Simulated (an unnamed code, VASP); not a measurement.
# Al2O3 (Corundum) in two plane-wave programs, part 2 of 2

One calculation is typed for both programs; each brings its own data sets. How far apart do they land? The cell is taken from a series of runs on this material, whose earlier steps may have relaxed, scaled, displaced or heated it; both programs get it as it stands.

VASP 6.6.1 and the unnamed code.

So far: The structure; VASP: dielectric response, PBE.

## (3) the unnamed code: dielectric response, PBE

Level of this step: the unnamed code beside VASP: Kohn-Sham DFT, plane waves, PBE (unnamed code).

The unnamed code runs on its default PAW (the set named soft_2) files.

The same cell, functional and mesh now go to the unnamed code, which takes its cutoff from its data sets.

input.yaml

```yaml
crystal:
  lattice:
    - [2.38025, 1.3742379782, 4.3318666667]
    - [-2.38025, 1.3742379782, 4.3318666667]
    - [0.0, -2.7484759565, 4.3318666667]
  atoms:
    - { symbol: Al, position: [0.35216, 0.35216, 0.35216] }
    - { symbol: Al, position: [0.14784, 0.14784, 0.14784] }
    - { symbol: Al, position: [0.64784, 0.64784, 0.64784] }
    - { symbol: Al, position: [0.85216, 0.85216, 0.85216] }
    - { symbol: O, position: [0.55668, 0.94332, 0.25] }
    - { symbol: O, position: [0.25, 0.55668, 0.94332] }
    - { symbol: O, position: [0.94332, 0.25, 0.55668] }
    - { symbol: O, position: [0.44332, 0.05668, 0.75] }
    - { symbol: O, position: [0.75, 0.44332, 0.05668] }
    - { symbol: O, position: [0.05668, 0.75, 0.44332] }
kpoints:
  mp_grid: { grid: [6, 6, 6] }
hamiltonian:
  xc: pbe
scf:
  occupations: { method: fixed }
dielectric: {}
```

The run is started by

```console
dft run input.yaml --threads 4 --pin off --max-ram 7372MiB --backend cpu --events-out ev --progress --plain --runs-dir out
```

Numbers of over 12 decimals in the logs are rounded to 6 here.

What it wrote:

```text
Engine: dft, aarch64-unknown-linux-gnu
Pseudopotentials: kind: paw
Pseudopotential: Al, paw, valence charge 3, recommended cutoff 420 eV (normal), Al.paw
Pseudopotential: O, paw, valence charge 6, recommended cutoff 420 eV (normal), O.paw
Functional definition: PBE
  parameter kappa = 0.804
  parameter beta = 0.066725
  exchange = pbe_x(kappa = kappa, mu = beta*pi^2/3)
  correlation = pbe_c(beta = beta)
Crystal: 10 atoms, lattice volume = 85.018 Å³
Basis set: ecut = 420 eV, 1653 PW (Γ), exchange–correlation on 72×72×72 points (8 copies of the dense FFT grid, shifted against one another)
Bands: 34, of which v1, the nominal top of the filled ones, is band 24 counted from 1 (23 counted from 0)
Symmetry: 12 space group operations
k-points: 68 of 216 (irreducible under 2 space group operations, time reversal used)
Non-local potential: Al, projectors of the file, l = 0: 2, l = 1: 2, l = 2: 1
Non-local potential: O, projectors of the file, l = 0: 2, l = 1: 2, l = 2: 1
PAW form: soft (Blöchl's): semilocal exchange-correlation on the pseudo side does not see the compensation charge
PAW one-centre angular grid: Al, 110 points (default); XC on 64 Gauss nodes
PAW one-centre angular grid: O, 110 points (default); XC on 64 Gauss nodes
Initial density: superposition of atomic densities (neutral atoms: chi_scale 0, normalization atom), corrected by the library's trained network
Initial wavefunctions: pseudopotential atomic-orbital guess
Functional: x = pbe(κ = 0.804, μ = 0.219515), c = pbe(β = 0.066725)
SCF iter   1: F=—  HF=-5569.548862 eV  |F-HF|=—  |Δ(HF+E_count)|=         —  Δρ=1.69e-3  dr2=1.17e-3  ethr=1.77e-3  ⟨swp⟩=5.2  Hψ=9279  notcnv=0  defer=496
preconditioner: auto → Resta (q_TF=auto, 2.480 Å⁻¹)  ε∞=3.5  [insulator: Δε(μ)=6.209 eV  Ē_g=17.619 eV  n_scr=20 (ndim 8)  ℏωp=27.9 eV  f_vac=0.000  ε∞_Penn≈3.5]
SCF iter   2: F=—  HF=-5569.550225 eV  |F-HF|=—  |Δ(HF+E_count)|=   1.36e-3  Δρ=8.67e-4  dr2=2.49e-4  ethr=2.43e-6  ⟨swp⟩=2.3  Hψ=4638  notcnv=0  defer=544
SCF iter   3: F=—  HF=-5569.550826 eV  |F-HF|=—  |Δ(HF+E_count)|=   6.01e-4  Δρ=2.43e-4  dr2=2.72e-5  ethr=5.19e-7  ⟨swp⟩=2.0  Hψ=3400  notcnv=0  defer=544
SCF iter   4: F=—  HF=-5569.550868 eV  |F-HF|=—  |Δ(HF+E_count)|=   4.25e-5  Δρ=4.72e-5  dr2=1.00e-6  ethr=5.67e-8  ⟨swp⟩=2.0  Hψ=3323  notcnv=0  defer=496
SCF iter   5: F=—  HF=-5569.550868 eV  |F-HF|=—  |Δ(HF+E_count)|=   2.22e-8  Δρ=9.34e-6  dr2=3.23e-8  ethr=2.08e-9  ⟨swp⟩=2.0  Hψ=3669  notcnv=0  defer=388
SCF iter   6: F=—  HF=-5569.550868 eV  |F-HF|=—  |Δ(HF+E_count)|=   2.75e-9  Δρ=2.04e-6  dr2=2.03e-9  ethr=6.72e-11  ⟨swp⟩=2.0  Hψ=3264  notcnv=0  defer=388
SCF iter   7: F=-5569.550868 eV  HF=-5569.550868 eV  |F-HF|=1.36e-11  |Δ(HF+E_count)|=   1.47e-9  Δρ=3.03e-7  dr2=5.17e-11  ethr=1.00e-12  ⟨swp⟩=10.8  Hψ=13463  notcnv=0
SCF 1 converged in 7 iterations: F = -5569.550868 eV  dr2 = 5.17e-11
  greatest PAW one-centre occupation: 0.859 electrons in one spin orbital (limit 2), on the O atom at site 9 (counted from 0), in its partial waves of l = 0
NSCF: frozen V_eff on 5 k-points
DFPT response loops at Γ: preconditioner auto → none (the input reference at scf.mixing.eps_inf says where Resta's filter doesn't serve); β = 0.50; Broyden in place of MSR1
SCF converged after 7 iterations
Free energy (F): -5569.550868 eV
Harris-Foulkes:  -5569.550868 eV  (|F-HF|=1.36e-11)
Internal energy: -5569.550868 eV  (E = F + TS)
E sigma→0 (E₀):  -5569.550868 eV
Fermi energy:    7.750930 eV
--- Per-component energies (eV) ---
  E_band       = 66.966055
  E_kinetic    = 1184.756869
  E_local      = -1979.097218  (includes V_loc(G=0)·N_el)
  E_nonlocal   = 324.568144
  E_hartree    = 734.069354
  E_xc         = -613.961165
  E_vxc        = -697.573857  (∫ρ·V_xc dr)
  E_paw        = -2822.171458  (= ΣΔE_a)
  E_vpaw       = -233.841716  (= ΣTr[D̂ρ^β])
  E_aug_tail   = 0.015174  (compensation charges beyond the density's cutoff)
  E_ewald      = -2397.730569
  E_smearing   = -0.000000  (= −TS)
  E_closure    = 0.000000  (closes the sum)
  Σ components = -5569.550868   (vs F -5569.550868, Δ=0.00e0)
--- Band table (eV; the first three rows and the last of 68) ---
  k-point 0: bands = [... 20 lower, 7.2534, 7.7066, 7.7066, 7.7509, 13.9678, 16.9105, 18.5126, 19.2898, ... 6 higher]
  k-point 1: bands = [... 20 lower, 7.0658, 7.4032, 7.6666, 7.7001, 14.5977, 17.4177, 18.0775, 18.9780, ... 6 higher]
  k-point 2: bands = [... 20 lower, 6.9074, 7.1998, 7.5192, 7.5646, 15.9118, 17.5684, 17.9221, 18.2814, ... 6 higher]
  k-point 67: bands = [... 20 lower, 7.3683, 7.3683, 7.3683, 7.3683, 16.4293, 16.4293, 18.8590, 18.8590, ... 6 higher]
--- Dielectric response (ions clamped): 2 representative field directions + reference, on 68 of 216 k-points (Σ response iterations 15) ---
  k mesh reduced under 2 symmetry operations, with k and −k counted as one. Each operation leaves every solved perturbation unchanged. A smaller set is not considered because the run solves the response to a homogeneous field
  ε∞ (high-frequency dielectric tensor):
        3.248743     0.000000     0.000000
       -0.000000     3.248743     0.000000
        0.000000     0.000000     3.216415
  Born effective charges Z* (e; rows j = field, columns β = displacement):
    site 0:
         2.98072   -0.03362   -0.00000
         0.03362    2.98072    0.00000
         0.00000    0.00000    2.94856
    site 1:
         2.98072    0.03362    0.00000
        -0.03362    2.98072    0.00000
        -0.00000    0.00000    2.94856
    site 2:
         2.98072   -0.03362   -0.00000
         0.03362    2.98072    0.00000
         0.00000    0.00000    2.94856
    site 3:
         2.98072    0.03362    0.00000
        -0.03362    2.98072    0.00000
        -0.00000    0.00000    2.94856
    site 4:
        -2.08654    0.00000    0.00000
         0.00000   -1.88775    0.26934
         0.00000    0.36360   -1.96571
    site 5:
        -1.93745    0.08608   -0.23326
         0.08608   -2.03684   -0.13467
        -0.31489   -0.18180   -1.96571
    site 6:
        -1.93745   -0.08608    0.23326
        -0.08608   -2.03684   -0.13467
         0.31489   -0.18180   -1.96571
    site 7:
        -2.08654    0.00000    0.00000
         0.00000   -1.88775    0.26934
         0.00000    0.36360   -1.96571
    site 8:
        -1.93745    0.08608   -0.23326
         0.08608   -2.03684   -0.13467
        -0.31489   -0.18180   -1.96571
    site 9:
        -1.93745   -0.08608    0.23326
        -0.08608   -2.03684   -0.13467
         0.31489   -0.18180   -1.96571
  Z* charge neutrality: 8.402e-5 e pre-enforcement
  k-mesh period / interband length: 28.6 Å / 1.25 Å = 22.92 at k = (0.0000, 0.0000, 0.0000), direct gap 6.217 eV — 14 or more, which is no proof of convergence
```

Wall time 29 s (4 threads of Arm Neoverse V1, shared host); peak memory 0.93 GiB.

## (4) Differences

Known differences besides the potentials themselves: fixed occupations in the unnamed code, narrow Gaussian smearing in VASP; the cutoff is 420 eV in the unnamed code and 520 eV in VASP. Total energies have different zeros and are not compared.

The two programs side by side:

```csv
quantity,unnamed code,VASP,difference
ε∞ xx,3.25,3.24,+0.39 %
ε∞ yy,3.25,3.24,+0.39 %
ε∞ zz,3.22,3.20,+0.40 %
```

## (5) Outcome

| Quantity | Value |
| --- | --- |
| difference in ε∞ zz (dielectric response, PBE) | 0.40 % |

The difference in ε∞ zz is 0.40 % (dielectric response, PBE), within the 5 % picked in this series as the mark of a large difference. Such differences can come from data sets, numerical settings and the points named under the comparisons, not from the functional's error against experiment.

[Lines on the potential files, build, host, timing and source positions are cut from VASP's logs without a mark.]

[Logs are printed without paths, hosts, clocks, repeated set-up lines and the standing remarks that a program may print on its own settings, such as how far it seeks lower states.]

[Hosts, paths, dates, database ids (printed as entryN), source tags and the programs' standing remarks are cut or masked in the printed files.]

[VASP runs that did not converge can be left out without a line of their own.]
